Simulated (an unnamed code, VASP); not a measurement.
# CaSnO3 in two plane-wave programs

Wanted: the spread between two codes on one cell, functional and k mesh. The cell is taken from a series of runs on this material, whose earlier steps may have relaxed, scaled, displaced or heated it; both programs get it as it stands.

Calculated with the unnamed code; plane waves, with VASP 6.6.1 beside it; LDA.

### Step 1. Set-up

Symmetry: R-3, No. 148, trigonal system. Conventional cell: a = 5.487 Å, b = 5.487 Å, c = 15.287 Å, α = 90.00°, β = 90.00°, γ = 120.00°. Nearest to Ca lie 6 O at 2.28 to 2.44 Å. Nearest to Sn lie 6 O at 2.06 to 2.12 Å. Nearest to O lie 2 Sn at 2.06 to 2.12 Å and 2 Ca at 2.28 to 2.44 Å. Farther neighbours and most contacts between anions are not listed.

### Step 2. The unnamed code: G0W0 gap, LDA

The unnamed code runs on its default PAW (the set named soft_2) files.

Quasiparticle shifts depend on high empty states and on the cores, so they are the hardest test of two PAW sets.

input.yaml

```yaml
crystal:
  lattice:
    - [2.7435189152, 1.5839713842, 5.0955018022]
    - [-2.7435189152, 1.5839713842, 5.0955018022]
    - [0.0, -3.1679427685, 5.0955018022]
  atoms:
    - { symbol: Ca, position: [0.6382321708, 0.6382321708, 0.6382321708] }
    - { symbol: Ca, position: [0.3617678292, 0.3617678292, 0.3617678292] }
    - { symbol: Sn, position: [0.8458427573, 0.8458427573, 0.8458427573] }
    - { symbol: Sn, position: [0.1541572427, 0.1541572427, 0.1541572427] }
    - { symbol: O, position: [0.7909799482, 0.0357120763, 0.4445646786] }
    - { symbol: O, position: [0.0357120763, 0.4445646786, 0.7909799482] }
    - { symbol: O, position: [0.4445646786, 0.7909799482, 0.0357120763] }
    - { symbol: O, position: [0.2090200518, 0.9642879237, 0.5554353214] }
    - { symbol: O, position: [0.9642879237, 0.5554353214, 0.2090200518] }
    - { symbol: O, position: [0.5554353214, 0.2090200518, 0.9642879237] }
kpoints:
  mp_grid: { grid: [2, 2, 2] }
hamiltonian:
  xc: lda
scf:
  occupations: { method: fixed }
gw:
  n_empty_bands: 554
  ecut_chi: 150.0
  qp_bands: [v18, c2]
  screening: { model: contour_deformation }
```

Started as:

```sh
> dft run input.yaml --threads 3 --pin off --max-ram 92160MiB --backend cuda --events-out ev --progress --plain --runs-dir out --devices 1 --max-vram 13GiB
```

Numbers of over 12 decimals in the logs are rounded to 6 here.

Output:

```text
GPUs: using 1 of 1 available (devices: 1).
Engine: dft, x86_64-unknown-linux-gnu
Pseudopotentials: kind: paw
Pseudopotential: Ca, paw, valence charge 10, recommended cutoff 420 eV (normal), Ca.paw
Pseudopotential: Sn, paw, valence charge 14, recommended cutoff 420 eV (normal), Sn.paw
Pseudopotential: O, paw, valence charge 6, recommended cutoff 420 eV (normal), O.paw
Functional definition: SPW92
  exchange = slater_x
  correlation = pw_c
concurrent solve slots: 2 of 3 are kept, ahead of what memory takes: no pass of the eigensolver takes more rounds on 2
device memory: the entry about to start is reckoned to put 2.5 GiB on a device that reports 30.2 GiB free (of which the cap on the GPU budget leaves the run 13.0 GiB)
GPU FFT provider: cuFFT
GPU libraries: cuBLAS 13.8.2, cuFFT 12.4.0, cuSOLVER 12.3.4
Crystal: 10 atoms, lattice volume = 132.860 Å³
Basis set: ecut = 420 eV, 2579 PW (Γ)
Bands: 52, of which v1, the nominal top of the filled ones, is band 42 counted from 1 (41 counted from 0)
Symmetry: 6 space group operations
Space group: R-3 (ITA 148), of the structure as read, at distance tolerance 5.1e-5 Å
k-points: 4 of 8
Non-local potential: Ca, projectors of the file, l = 0: 3, l = 1: 2, l = 2: 2
Non-local potential: Sn, projectors of the file, l = 0: 2, l = 1: 2, l = 2: 2, l = 3: 2
Non-local potential: O, projectors of the file, l = 0: 2, l = 1: 2, l = 2: 1
PAW form: soft (Blöchl's): semilocal exchange-correlation on the pseudo side does not see the compensation charge
PAW frozen core: Ca, regenerated for the run's functional, and the local potential with it (the file was generated under x = pbe(κ = 0.804, μ = 0.219515), c = pbe(β = 0.066725))
PAW frozen core: Sn, regenerated for the run's functional, and the local potential with it (the file was generated under x = pbe(κ = 0.804, μ = 0.219515), c = pbe(β = 0.066725))
PAW frozen core: O, regenerated for the run's functional, and the local potential with it (the file was generated under x = pbe(κ = 0.804, μ = 0.219515), c = pbe(β = 0.066725))
PAW one-centre angular grid: Ca, 110 points (default); XC on 64 Gauss nodes
PAW one-centre angular grid: Sn, 590 points (default); XC on 64 Gauss nodes
PAW one-centre angular grid: O, 110 points (default); XC on 64 Gauss nodes
Initial density: superposition of atomic densities (neutral atoms: chi_scale 0, normalization atom), corrected by the library's trained network
Initial wavefunctions: pseudopotential atomic-orbital guess
GPU buffer pool allocated for 91125 grid points (all kernels)
GPU transforms: local potential and band sums: pruned to the plane-wave sphere, on 45×45×45
Functional: x = slater, c = lda
SCF iter   1: F=—  HF=-18644.374322 eV  |F-HF|=—  |Δ(HF+E_count)|=         —  Δρ=1.66e-2  dr2=3.21e-1  ethr=1.77e-3  ⟨swp⟩=4.8  Hψ=737  notcnv=0  defer=29
preconditioner: auto → Resta (q_TF=auto, 2.528 Å⁻¹)  ε∞=3.6  [insulator: Δε(μ)=3.041 eV  Ē_g=17.798 eV  n_scr=34 (ndim 8)  ℏωp=28.8 eV  f_vac=0.045  ε∞_Penn≈3.6]
SCF iter   2: F=—  HF=-18644.288948 eV  |F-HF|=—  |Δ(HF+E_count)|=   8.54e-2  Δρ=4.84e-3  dr2=1.22e-2  ethr=3.82e-4  ⟨swp⟩=2.0  Hψ=315  notcnv=0  defer=32
SCF iter   3: F=—  HF=-18644.285232 eV  |F-HF|=—  |Δ(HF+E_count)|=   3.72e-3  Δρ=2.07e-3  dr2=3.29e-3  ethr=1.45e-5  ⟨swp⟩=2.2  Hψ=359  notcnv=0  defer=32
SCF iter   4: F=—  HF=-18644.284493 eV  |F-HF|=—  |Δ(HF+E_count)|=   7.40e-4  Δρ=9.69e-4  dr2=8.05e-4  ethr=3.92e-6  ⟨swp⟩=1.2  Hψ=197  notcnv=0  defer=32
SCF iter   5: F=—  HF=-18644.284227 eV  |F-HF|=—  |Δ(HF+E_count)|=   2.66e-4  Δρ=2.07e-4  dr2=4.71e-5  ethr=9.58e-7  ⟨swp⟩=2.5  Hψ=316  notcnv=0  defer=31
SCF iter   6: F=—  HF=-18644.284217 eV  |F-HF|=—  |Δ(HF+E_count)|=   9.69e-6  Δρ=2.62e-5  dr2=1.10e-6  ethr=5.60e-8  ⟨swp⟩=2.8  Hψ=410  notcnv=0  defer=25
SCF iter   7: F=-18644.284217 eV  HF=-18644.284217 eV  |F-HF|=1.71e-10  |Δ(HF+E_count)|=   5.29e-8  Δρ=4.00e-6  dr2=3.08e-8  ethr=1.19e-10  ⟨swp⟩=15.0  Hψ=975  notcnv=0
SCF 1 converged in 7 iterations: F = -18644.284217 eV  dr2 = 3.08e-8
  greatest PAW one-centre occupation: 0.997 electrons in one spin orbital (limit 2), on the Sn atom at site 3 (counted from 0), in its partial waves of l = 2
concurrent solve slots: 2 of 3 are kept, ahead of what memory takes: no pass of the eigensolver takes more rounds on 2
device memory: the entry about to start is reckoned to put 3.1 GiB on a device that reports 30.0 GiB free (of which the cap on the GPU budget leaves the run 13.0 GiB)
NSCF: frozen V_eff on 4 k-points
the band table was solved once the SCF had ended and its energy, with any forces and stress, was formed, with the checks that follow a solve (820 applications of the Hamiltonian). They found nothing against the state; the energy, forces and stress were not computed again (output.eigenvalues in the input reference)
concurrent solve slots: 2 of 3 are kept, ahead of what memory takes: no pass of the eigensolver takes more rounds on 2
[...]
k-point 1: bands = [... 38 lower, 6.9480, 6.9799, 6.9945, 7.1230, 12.3493, 12.8672, 13.8535, 14.0006, ... 6 higher]
  k-point 2: bands = [... 38 lower, 6.7545, 6.8042, 7.0368, 7.0397, 12.2106, 12.7986, 13.5604, 14.0551, ... 6 higher]
  k-point 3: bands = [... 38 lower, 6.9674, 6.9674, 7.1495, 7.1495, 11.6863, 13.2773, 13.8574, 14.5301, ... 6 higher]
--- G₀W₀: contour deformation, 6 samples at zero and on the imaginary axis and 2 off it, 8 q-points, 554 empty bands' worth ---
  eigenvalues of the whole cell's RPA ε∞ on this k-mesh (on a slab, of 1 + 4πα/V) = 3.7293, 4.1492, 4.1492; static W/v taken at q = 0 is 0.248988
  bands read: the sum over 596 bands ends inside a degenerate multiplet in 2 slots, whose members it reads at an even weight; the widest, k=0: bands 596 to 597 (counted from 1) at 1/2 each
    ik  band        ε_KS         Σx   Σc(E_QP)       V_xc       Z   E_QP_lin       E_QP  E_QP is
     0    25      0.7655   -22.8449     4.7074   -17.4435  0.6901     0.1137     0.0715  root
     0    26      2.2880   -24.0552     5.0497   -18.1943  0.6891     1.4509     1.4767  root
     0    27      3.4899   -23.1994     4.5889   -17.7840  0.7238     2.6415     2.6633  root
     0    28      4.0282   -24.4333     4.8440   -18.7106  0.7105     3.1456     3.1494  root
     0    29      4.0282   -24.4333     4.8440   -18.7106  0.7105     3.1456     3.1494  root
     0    30      4.2511   -23.2739     4.7174   -17.6719  0.7187     3.3518     3.3665  root
     0    31      4.2511   -23.2739     4.7174   -17.6719  0.7187     3.3518     3.3665  root
     0    32      6.2240   -24.6320     4.8229   -18.8533  0.7423     5.2498     5.2682  root
     0    33      6.3418   -25.3870     4.7269   -19.7980  0.7430     5.4656     5.4798  root
     0    34      6.4897   -25.4290     4.4589   -20.2034  0.7462     5.7125     5.7229  root
     0    35      6.4897   -25.4290     4.4589   -20.2034  0.7462     5.7125     5.7229  root
     0    36      6.5570   -25.6743     4.4547   -20.4712  0.7470     5.7989     5.8086  root
     0    37      6.5570   -25.6743     4.4547   -20.4712  0.7470     5.7989     5.8086  root
     0    38      6.9038   -25.6622     4.5225   -20.3946  0.7456     6.1494     6.1588  root
     0    39      6.9144   -25.8265     4.4917   -20.5701  0.7461     6.1397     6.1497  root
     0    40      6.9144   -25.8265     4.4917   -20.5701  0.7461     6.1397     6.1497  root
     0    41      6.9546   -25.8947     4.4600   -20.6810  0.7474     6.1915     6.2009  root
     0    42      6.9546   -25.8947     4.4600   -20.6810  0.7474     6.1915     6.2009  root
     0    43     10.3316   -12.0491    -3.6957   -16.7803  0.8091    11.3782    11.3671  root
     0    44     13.5033   -13.4026    -4.5791   -19.4921  0.7901    15.0488    15.0137  root
     1    25      1.4248   -23.5327     4.7896   -18.0223  0.6733     0.7043     0.7041  root
     1    26      2.1783   -24.1134     4.7271   -18.6056  0.6958     1.3756     1.3976  root
     1    27      3.2096   -23.1744     4.9304   -17.3832  0.7111     2.3232     2.3488  root
     1    28      3.9885   -23.7948     4.7352   -18.2082  0.7130     3.1316     3.1370  root
[...]
3    37      6.4306   -25.4824     4.5289   -20.1940  0.7451     5.6609     5.6712  root
     3    38      6.6120   -25.1782     4.7255   -19.5763  0.7446     5.7213     5.7357  root
     3    39      6.9674   -25.9122     4.3811   -20.7800  0.7490     6.2070     6.2163  root
     3    40      6.9674   -25.9122     4.3811   -20.7800  0.7490     6.2070     6.2163  root
     3    41      7.1495   -26.3010     4.4780   -21.0705  0.7484     6.3878     6.3970  root
     3    42      7.1495   -26.3010     4.4780   -21.0705  0.7484     6.3878     6.3970  root
     3    43     11.6863   -14.3524    -3.8480   -19.4872  0.7940    12.9926    12.9730  root
     3    44     13.2773   -12.6429    -4.5752   -18.6983  0.7945    14.7888    14.7574  root
```

Elapsed: 25 s, on 1 × NVIDIA H100 80GB HBM3 (shared by up to 6 runs) with 3 threads of AMD EPYC 7R13 (Zen 3), shared host; peak memory 1.4 GiB.

In the SCF lines HF is the Harris–Foulkes energy and dr2 the Hartree energy of the density residual, in eV; the loop may stop once dr2 is under the threshold and the program's other checks hold. Hψ counts applications of the Hamiltonian.

(Continued in part 2 of 2.)

[Lines on the potential files, build, host, timing and source positions are cut from VASP's logs without a mark.]

[Logs are printed without paths, hosts, clocks, repeated set-up lines and the standing remarks that a program may print on its own settings, such as how far it seeks lower states.]

[Hosts, paths, dates, database ids (printed as entryN), source tags and the programs' standing remarks are cut or masked in the printed files.]

[VASP runs that did not converge can be left out without a line of their own.]
